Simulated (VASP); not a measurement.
## Lattice of Pb across functionals and dispersion corrections

Aim: relax Pb at several levels and hold each cell against experiment. The levels: PBE, LDA, r2SCAN and PBE + D3(BJ). LASPH is on for some levels and off for others; the table marks which. The start is a cell from a database of measured crystal structures.

Main program and level: VASP 6.6.1; PBE; plane waves and PAW (Pb_d), in the first sound run; inputs show where later runs differ.

**What experiment says.**

“Use of Cernox thermometers in AC specific heat measurements under pressure” (2019, arxiv:1901.05089) quotes from earlier work for Pb (elemental Pb, literature value): lattice constant a (cubic lattice constant) 4.95 Å [Passing remark in the paper's theory part; literature value without reference or stated …].

The database entry behind the starting cell differs from later determinations by our own check (compressed, about 0.8 % short), so it need not match the best structure at ambient conditions.

## (1) Set-up

Before any relaxation, the start is as follows. Symmetry: Fm-3m, No. 225, cubic system. Conventional cell: a = 4.911 Å, b = 4.911 Å, c = 4.911 Å, α = 90.00°, β = 90.00°, γ = 90.00°. Nearest to Pb lie 12 Pb at 3.47 Å.

## (2) Relaxation with PBE

Properties are meant for the cell that this level of theory prefers, so cell and atoms are relaxed first (ISIF = 3) until forces and stress are small; EDIFFG sets the threshold. PBE, the usual starting point, adds the gradient of the density.

File INCAR:

```
SYSTEM = Pb
PREC = Accurate
ENCUT = 520
EDIFF = 1E-06
NELM = 100
ISMEAR = -1
SIGMA = 0.05
LREAL = .FALSE.
ALGO = Normal
GGA = PE
NBANDS = 13
LORBIT = 11
LWAVE = .FALSE.
LCHARG = .FALSE.
KPAR = 2
IBRION = 2
NSW = 60
ISIF = 3
EDIFFG = -0.01
```

File POSCAR:

```
Pb
1.0
    0.0000000000      2.4553833333      2.4553833333
    2.4553833333      0.0000000000      2.4553833333
    2.4553833333      2.4553833333      0.0000000000
Pb
1
Direct
    0.0000000000      0.0000000000      0.0000000000
```

File KPOINTS:

```
Automatic mesh
0
Gamma
8 8 8
0 0 0
```

PAW data sets: Pb_d (PBE family, release 64).

The run is started by

```console
> mpirun -np 2 vasp_std
```

Log:

```text
[banner, memory and clock lines left out]
running    2 mpi-ranks, on    1 nodes
 distrk:  each k-point on    1 cores,    2 groups
 distr:  one band on    1 cores,    1 groups

 POSCAR found type information on POSCAR Pb
 POSCAR found :  1 types and       1 ions
 LDA part: xc-table for (Slater+PW92), standard interpolation
 POSCAR, INCAR and KPOINTS ok, starting setup
 FFT: planning ... GRIDC
 FFT: planning ... GRID_SOFT
 FFT: planning ... GRID
 WAVECAR not read
 entering main loop
       N       E                     dE             d eps       ncg     rms          rms(c)
DAV:   1     0.109410427688E+03    0.10941E+03   -0.72937E+03   762   0.130E+03
DAV:   2     0.167127070322E+01   -0.10774E+03   -0.10393E+03   829   0.311E+02
DAV:   3    -0.344882360647E+01   -0.51201E+01   -0.50989E+01   930   0.736E+01
DAV:   4    -0.355971479414E+01   -0.11089E+00   -0.11086E+00   925   0.116E+01
DAV:   5    -0.356517393462E+01   -0.54591E-02   -0.54590E-02  1070   0.242E+00    0.548E-01
DAV:   6    -0.355562285452E+01    0.95511E-02   -0.13220E-02   974   0.203E+00    0.268E-01
DAV:   7    -0.355322191769E+01    0.24009E-02   -0.55389E-03   974   0.124E+00    0.858E-02
DAV:   8    -0.355313682732E+01    0.85090E-04   -0.39763E-04  1028   0.313E-01    0.951E-03
DAV:   9    -0.355313358821E+01    0.32391E-05   -0.79105E-06  1071   0.469E-02    0.500E-03
DAV:  10    -0.355313206103E+01    0.15272E-05   -0.65933E-07   640   0.886E-03    0.383E-04
DAV:  11    -0.355313210970E+01   -0.48665E-07   -0.10604E-07   567   0.626E-03
   1 F= -.35531321E+01 E0= -.35515910E+01  d E =-.355313E+01
 curvature:   0.00 expect dE= 0.000E+00 dE for cont linesearch  0.000E+00
 trial: gam= 0.00000 g(F)=  0.751E-62 g(S)=  0.737E-01 ort = 0.000E+00 (trialstep = 0.100E+01)
 search vector abs. value=  0.737E-01
 bond charge predicted
       N       E                     dE             d eps       ncg     rms          rms(c)
DAV:   1    -0.522063596846E+01   -0.16675E+01   -0.50797E+01   959   0.156E+02    0.666E+00
DAV:   2    -0.380479624681E+01    0.14158E+01   -0.29263E+00   929   0.317E+01    0.243E+00
DAV:   3    -0.357821406323E+01    0.22658E+00   -0.89835E-01  1037   0.168E+01    0.244E-01
DAV:   4    -0.357780796851E+01    0.40609E-03   -0.17966E-02   958   0.151E+00    0.108E-01
DAV:   5    -0.357846310190E+01   -0.65513E-03   -0.67601E-03   849   0.732E-01    0.657E-02
DAV:   6    -0.357787669901E+01    0.58640E-03   -0.11323E-03   879   0.398E-01    0.128E-02
DAV:   7    -0.357786749161E+01    0.92074E-05   -0.69917E-05   944   0.116E-01    0.202E-03
DAV:   8    -0.357786672813E+01    0.76348E-06   -0.18945E-06   909   0.126E-02
   2 F= -.35778667E+01 E0= -.35770617E+01  d E =-.247346E-01
 trial-energy change:   -0.024735  1 .order   -0.026470   -0.073714    0.020773
 step:   0.7600(harm=  0.7801)  dis= 0.00000  next Energy=    -3.580383 (dE=-0.273E-01)
 bond charge predicted
       N       E                     dE             d eps       ncg     rms          rms(c)
DAV:   1    -0.367842301188E+01   -0.10056E+00   -0.26063E+00   964   0.310E+01    0.164E+00
DAV:   2    -0.359209307346E+01    0.86330E-01   -0.15101E-01   914   0.785E+00    0.576E-01
DAV:   3    -0.357996652554E+01    0.12127E-01   -0.43560E-02  1018   0.394E+00    0.456E-02
DAV:   4    -0.358000619021E+01   -0.39665E-04   -0.71372E-04   824   0.267E-01    0.256E-02
DAV:   5    -0.358008195053E+01   -0.75760E-04   -0.25819E-04   899   0.121E-01    0.130E-02
DAV:   6    -0.358007663366E+01    0.53169E-05   -0.13164E-05   929   0.558E-02    0.225E-03
DAV:   7    -0.358007499982E+01    0.16338E-05   -0.13843E-06   854   0.947E-03    0.632E-04
DAV:   8    -0.358007504314E+01   -0.43313E-07   -0.33165E-08   492   0.183E-03
   3 F= -.35800750E+01 E0= -.35791916E+01  d E =-.269429E-01
 curvature:  -0.39 expect dE=-0.211E-05 dE for cont linesearch -0.211E-05
 trial: gam=-0.00852 g(F)=  0.768E-62 g(S)=  0.544E-05 ort = 0.633E-03 (trialstep = 0.952E+00)
 search vector abs. value=  0.502E-09
 reached required accuracy - stopping structural energy minimisation
```

Wall time 9.6 s (2 MPI ranks of Intel Xeon 6975P-C (Granite Rapids), shared host); peak memory 0.3 GiB; 17 s of CPU time.

The logs omit lines about the potential files and the build; timing stands in the text.

OUTCAR, selected parts (step 2):

```text
ion  position               nearest neighbor table
   1  0.000  0.000  0.000-

  LATTYP: Found a face centered cubic cell.
 ALAT       =     4.9107666666

 Subroutine GETGRP returns: Found 48 space group operations
 (whereof 48 operations were pure point group operations)

The static configuration has the point symmetry O_h .

 Found     29 irreducible k-points:

   k-points           NKPTS =     29   k-points in BZ     NKDIM =     29   number of bands    NBANDS=     13

   dimension x,y,z NGX =    28 NGY =   28 NGZ =   28
   dimension x,y,z NGXF=    56 NGYF=   56 NGZF=   56

   ENCUT  =  520.0 eV  38.22 Ry    6.18 a.u.   6.46  6.46  6.46*2*pi/ulx,y,z

   NELECT =      14.0000    total number of electrons

 k-points in reciprocal lattice and weights: Automatic mesh
   0.00000000  0.00000000  0.00000000       0.002
   0.12500000  0.00000000  0.00000000       0.016
   0.25000000  0.00000000  0.00000000       0.016
   0.37500000  0.00000000  0.00000000       0.016
   0.50000000  0.00000000  0.00000000       0.008
   0.12500000  0.12500000  0.00000000       0.012
   0.25000000  0.12500000  0.00000000       0.047
   0.37500000  0.12500000  0.00000000       0.047
   0.50000000  0.12500000  0.00000000       0.047
[...]
-0.37500000  0.50000000  0.12500000       0.023
  -0.25000000  0.50000000  0.25000000       0.012

 average (electrostatic) potential at core
       1 -90.8142

 E-fermi :   6.6129

 k-point     1 :       0.0000    0.0000    0.0000
  band No.  band energies     occupation
    ...
      2     -10.3379      2.00000
      3     -10.3379      2.00000
      4     -10.2199      2.00000
      5     -10.2199      2.00000
      6      -4.7046      2.00000
      7      13.6986      0.00000
      8      13.6986      0.00000
      9      13.6986      0.00000
     10      16.4209      0.00000
     11      17.3600      0.00000
    ...

 k-point     2 :       0.1250    0.0000    0.0000
  band No.  band energies     occupation
    ...
      2     -10.3209      2.00000
      3     -10.3209      2.00000
      4     -10.2191      2.00000
      5     -10.2191      2.00000
      6      -4.4206      2.00000
      7      11.0361      0.00000
      8      13.3722      0.00000
      9      13.3722      0.00000
     10      15.8659      0.00000
     11      18.6443      0.00000
    ...

 k-point     3 :       0.2500    0.0000    0.0000
  band No.  band energies     occupation
    ...
      2     -10.3077      2.00000
      3     -10.3077      2.00000
      4     -10.1888      2.00000
      5     -10.1888      2.00000
      6      -3.5793      2.00000
      7       7.3684      0.00000
      8      12.7270      0.00000
      9      12.7270      0.00000
     10      15.4431      0.00000
     11      17.9514      0.00000
    ...

  Total        0.0061326      0.0061326      0.0061326      0.0000000      0.0000000     -0.0000000
  in kB        0.3071233      0.3071233      0.3071233      0.0000000      0.0000000     -0.0000000
  external PRESSURE =       0.3071233 kB  Pullay stress =       0.0000000 kB

  energy-cutoff  :      520.00
  volume of cell :       31.99
      direct lattice vectors                 reciprocal lattice vectors
     0.000000000  2.519635709  2.519635709    -0.198441385  0.198441385  0.198441385
     2.519635709  0.000000000  2.519635709     0.198441385 -0.198441385  0.198441385
     2.519635709  2.519635709  0.000000000     0.198441385  0.198441385 -0.198441385

 POSITION                                       TOTAL-FORCE (eV/Angst)
 -----------------------------------------------------------------------------------
      0.00000      0.00000      0.00000         0.000000     -0.000000     -0.000000
 -----------------------------------------------------------------------------------
    total drift:                               -0.000000     -0.000000     -0.000000

  FREE ENERGIE OF THE ION-ELECTRON SYSTEM (eV)
  ---------------------------------------------------
  free  energy   TOTEN  =        -3.5800750431 eV

  energy  without entropy=       -3.5783082332  energy(sigma->0) =       -3.57919164

 reached required accuracy - stopping structural energy minimisation

 total charge
# of ion       s       p       d       tot
------------------------------------------
    1        1.405   0.721   9.807  11.933

[... 3 further parts left out ...]
```

The k-mesh is coarse for a metal. After so large a change of volume the plane waves of the start cell no longer fit, so the final stress carries a basis-set error. The run keeps the 48 symmetry operations of its start, so it cannot find a distortion of lower symmetry.

Step by step:

| step | energy less that of the first step (eV) | largest force (eV/Å) | pressure (GPa) | volume (Å³) |
| --- | --- | --- | --- | --- |
| 1 | 0.0000 | 0.0000 | 3.86 | 29.61 |
| 2 | -0.0247 | 0.0000 | -0.98 | 32.77 |
| 3 | -0.0269 | 0.0000 | 0.03 | 31.99 |

| conventional cell, symmetrised | before | after | change |
| --- | --- | --- | --- |
| a (Å) | 4.911 | 5.039 | +2.6 % |
| b (Å) | 4.911 | 5.039 | +2.6 % |
| c (Å) | 4.911 | 5.039 | +2.6 % |
| volume (Å³/atom) | 29.61 | 31.99 | +8.1 % |

The relaxed structure:

```cif
data_structure
_symmetry_space_group_name_H-M 'P 1'
_symmetry_Int_Tables_number 1
_cell_length_a 3.5633
_cell_length_b 3.5633
_cell_length_c 3.5633
_cell_angle_alpha 60.000
_cell_angle_beta 60.000
_cell_angle_gamma 60.000
_cell_volume 31.99
loop_
_atom_site_label
_atom_site_type_symbol
_atom_site_fract_x
_atom_site_fract_y
_atom_site_fract_z
_atom_site_occupancy
Pb1 Pb 0.00000 0.00000 0.00000 1
```

Numbers from this step:

* electrons: 14
* bands: 13
* irreducible k-points: 29
* symmetry operations: 48
* free energy (TOTEN): -3.580 eV
* energy at zero smearing: -3.579 eV
* Fermi energy: 6.613 eV
* pressure: 0.03071 GPa
* metallic: yes
* SCF cycles over all ionic steps: 27

It ends with forces that vanish by symmetry and a pressure of 0.03 GPa. The volume lies +8.1 % from that of the database's start. The conventional cell has a = 5.039 Å.

## (3) Relaxation with LDA

This step: LDA; plane waves and PAW (Pb_d) (VASP 6.6.1).

LDA, the lowest rung, knows the local density alone.

Edit INCAR of step 2 so:

```diff
@@ -9,3 +9,3 @@
 ALGO = Normal
-GGA = PE
+GGA = CA
 NBANDS = 13
```

POSCAR is that of step 2.

KPOINTS is that of step 2.

The run is started by

```console
> mpirun -np 2 vasp_std
```

Log:

```text
[banner, memory and clock lines left out]
running    2 mpi-ranks, on    1 nodes
 distrk:  each k-point on    1 cores,    2 groups
 distr:  one band on    1 cores,    1 groups

 POSCAR found type information on POSCAR Pb
 POSCAR found :  1 types and       1 ions
|                                                                             |
|               ----> ADVICE to this user running VASP <----                  |
|                                                                             |
|     You enforced a specific xc type in the INCAR file but a different       |
|     [... a line on the potential file left out ...]
|     I HOPE YOU KNOW WHAT YOU ARE DOING!                                     |
|                                                                             |

 LDA part: xc-table for (Slater(with rela. corr.)+CA(PZ))
 , standard interpolation
 POSCAR, INCAR and KPOINTS ok, starting setup
 FFT: planning ... GRIDC
 FFT: planning ... GRID_SOFT
 FFT: planning ... GRID
 WAVECAR not read
 entering main loop
       N       E                     dE             d eps       ncg     rms          rms(c)
DAV:   1     0.109146305556E+03    0.10915E+03   -0.72649E+03   762   0.129E+03
DAV:   2     0.783742789532E+00   -0.10836E+03   -0.10446E+03   829   0.310E+02
DAV:   3    -0.422631536272E+01   -0.50101E+01   -0.49883E+01   935   0.727E+01
DAV:   4    -0.433495166040E+01   -0.10864E+00   -0.10861E+00   928   0.114E+01
DAV:   5    -0.433961883083E+01   -0.46672E-02   -0.46670E-02  1049   0.217E+00    0.898E-01
DAV:   6    -0.430777493265E+01    0.31844E-01   -0.47272E-02   959   0.411E+00    0.347E-01
DAV:   7    -0.430196277235E+01    0.58122E-02   -0.15181E-02   984   0.213E+00    0.874E-02
DAV:   8    -0.430156873494E+01    0.39404E-03   -0.56659E-04  1123   0.374E-01    0.103E-02
DAV:   9    -0.430156656716E+01    0.21678E-05   -0.96720E-06  1005   0.559E-02    0.417E-03
DAV:  10    -0.430156673125E+01   -0.16409E-06   -0.28955E-07   602   0.531E-03
   1 F= -.43015667E+01 E0= -.43001339E+01  d E =-.430157E+01
 curvature:   0.00 expect dE= 0.000E+00 dE for cont linesearch  0.000E+00
 trial: gam= 0.00000 g(F)=  0.797E-62 g(S)=  0.200E-02 ort = 0.000E+00 (trialstep = 0.100E+01)
 search vector abs. value=  0.200E-02
 bond charge predicted
       N       E                     dE             d eps       ncg     rms          rms(c)
DAV:   1    -0.435238894647E+01   -0.50822E-01   -0.13103E+00   979   0.228E+01    0.117E+00
DAV:   2    -0.430803783814E+01    0.44351E-01   -0.79563E-02   924   0.590E+00    0.403E-01
DAV:   3    -0.430210128322E+01    0.59366E-02   -0.21406E-02  1052   0.286E+00    0.334E-02
DAV:   4    -0.430211370133E+01   -0.12418E-04   -0.36922E-04   909   0.196E-01    0.187E-02
DAV:   5    -0.430213784106E+01   -0.24140E-04   -0.13420E-04   874   0.895E-02    0.895E-03
DAV:   6    -0.430213382542E+01    0.40156E-05   -0.86582E-06   974   0.455E-02    0.131E-03
DAV:   7    -0.430213377393E+01    0.51488E-07   -0.44207E-07   671   0.605E-03
   2 F= -.43021338E+01 E0= -.43004836E+01  d E =-.567043E-03
 trial-energy change:   -0.000567  1 .order   -0.000565   -0.001998    0.000867
 step:   0.6974(harm=  0.6974)  dis= 0.00000  next Energy=    -4.302263 (dE=-0.697E-03)
 bond charge predicted
       N       E                     dE             d eps       ncg     rms          rms(c)
DAV:   1    -0.430683024974E+01   -0.46964E-02   -0.12247E-01   979   0.716E+00    0.353E-01
DAV:   2    -0.430280895823E+01    0.40213E-02   -0.73557E-03   914   0.176E+00    0.122E-01
DAV:   3    -0.430225638452E+01    0.55257E-03   -0.20272E-03  1065   0.872E-01    0.105E-02
DAV:   4    -0.430225721073E+01   -0.82621E-06   -0.35511E-05   889   0.624E-02    0.576E-03
DAV:   5    -0.430225925240E+01   -0.20417E-05   -0.13368E-05   864   0.301E-02    0.299E-03
DAV:   6    -0.430225872249E+01    0.52992E-06   -0.10667E-06   720   0.174E-02
   3 F= -.43022587E+01 E0= -.43006784E+01  d E =-.691991E-03
 curvature:  -0.35 expect dE=-0.420E-07 dE for cont linesearch -0.420E-07
 trial: gam= 0.00000 g(F)=  0.103E-63 g(S)=  0.120E-06 ort =-0.155E-04 (trialstep = 0.939E+00)
 search vector abs. value=  0.121E-06
 reached required accuracy - stopping structural energy minimisation
```

Wall time 7.8 s (2 MPI ranks); peak memory 0.28 GiB; 13 s of CPU time.

From OUTCAR (step 3):

```text
The static configuration has the point symmetry O_h .

 Found     29 irreducible k-points:

   NELECT =      14.0000    total number of electrons

 E-fermi :   7.3430

 k-point     1 :       0.0000    0.0000    0.0000
  band No.  band energies     occupation
    ...
      2      -9.5911      2.00000
      3      -9.5911      2.00000
      4      -9.4298      2.00000
      5      -9.4298      2.00000
      6      -4.6712      2.00000
      7      14.9963      0.00000
      8      14.9963      0.00000
      9      14.9963      0.00000
     10      17.2200      0.00000
     11      19.2837      0.00000
    ...

 k-point     2 :       0.1250    0.0000    0.0000
  band No.  band energies     occupation
    ...
      2      -9.5684      2.00000
      3      -9.5684      2.00000
      4      -9.4293      2.00000
      5      -9.4293      2.00000
      6      -4.3586      2.00000
      7      12.1419      0.00000
      8      14.6392      0.00000
      9      14.6392      0.00000
     10      16.8423      0.00000
     11      20.2576      0.00000
    ...

  Total        0.0009122      0.0009122      0.0009122      0.0000000      0.0000000      0.0000000
  in kB        0.0499571      0.0499571      0.0499571      0.0000000      0.0000000      0.0000000
  external PRESSURE =       0.0499571 kB  Pullay stress =       0.0000000 kB

  energy-cutoff  :      520.00
  volume of cell :       29.26
      direct lattice vectors                 reciprocal lattice vectors
    -0.000000000  2.445677270  2.445677270    -0.204442347  0.204442347  0.204442347
     2.445677270 -0.000000000  2.445677270     0.204442347 -0.204442347  0.204442347
     2.445677270  2.445677270 -0.000000000     0.204442347  0.204442347 -0.204442347

 POSITION                                       TOTAL-FORCE (eV/Angst)
 -----------------------------------------------------------------------------------
      0.00000      0.00000      0.00000         0.000000      0.000000      0.000000
 -----------------------------------------------------------------------------------
    total drift:                               -0.000000     -0.000000     -0.000000

  FREE ENERGIE OF THE ION-ELECTRON SYSTEM (eV)
  ---------------------------------------------------
  free  energy   TOTEN  =        -4.3022587225 eV

  energy  without entropy=       -4.2990979864  energy(sigma->0) =       -4.30067835

 total charge
# of ion       s       p       d       tot
------------------------------------------
    1        1.395   0.763   9.810  11.969

[... 8 parts as in an earlier step ...]

[... 5 further parts left out ...]
```

CONTCAR:

```
Pb
   1.00000000000000
    -0.0000000000000000    2.4456772697496891    2.4456772697496891
     2.4456772697496891   -0.0000000000000000    2.4456772697496891
     2.4456772697496891    2.4456772697496891   -0.0000000000000000
  Pb
     1
Direct
     0.0000000000000000    0.0000000000000000    0.0000000000000000
```

The PAW data sets were made with PBE, though LDA sets exist; this is a small mismatch.

Step by step:

| step | energy less that of the first step (eV) | largest force (eV/Å) | pressure (GPa) | volume (Å³) |
| --- | --- | --- | --- | --- |
| 1 | 0.0000 | 0.0000 | -0.64 | 29.61 |
| 2 | -0.0006 | 0.0000 | 0.28 | 29.11 |
| 3 | -0.0007 | 0.0000 | 0.01 | 29.26 |

| conventional cell, symmetrised | before | after | change |
| --- | --- | --- | --- |
| a (Å) | 4.911 | 4.891 | -0.4 % |
| b (Å) | 4.911 | 4.891 | -0.4 % |
| c (Å) | 4.911 | 4.891 | -0.4 % |
| volume (Å³/atom) | 29.61 | 29.26 | -1.2 % |

The relaxed structure:

```xyz
1
Lattice="0.0000 2.4457 2.4457 2.4457 0.0000 2.4457 2.4457 2.4457 0.0000" Properties=species:S:1:pos:R:3 pbc="T T T"
Pb    0.0000    0.0000    0.0000
```

This step gave:

```
free energy (TOTEN)             : -4.302 eV
energy at zero smearing         : -4.301 eV
Fermi energy                    : 7.343 eV
pressure                        : 0.004996 GPa
SCF cycles over all ionic steps : 23
```

It ends at 29.26 Å³/atom, -1.2 % from the start, with 0.00 GPa left. The conventional cell has a = 4.891 Å.

(Continued in part 2 of 2.)

[Lines on the potential files, build, host, timing and source positions are cut from VASP's logs without a mark.]

[Logs are printed without paths, hosts, clocks, repeated set-up lines and the standing remarks that a program may print on its own settings, such as how far it seeks lower states.]

[Hosts, paths, dates, database ids (printed as entryN), source tags and the programs' standing remarks are cut or masked in the printed files.]

[A measured line is paired with the nearest computed mode of its activity, which favours agreement.]

[In band tables of VASP the shares of atoms and orbitals are scaled to a sum of 1 inside the atoms' spheres.]
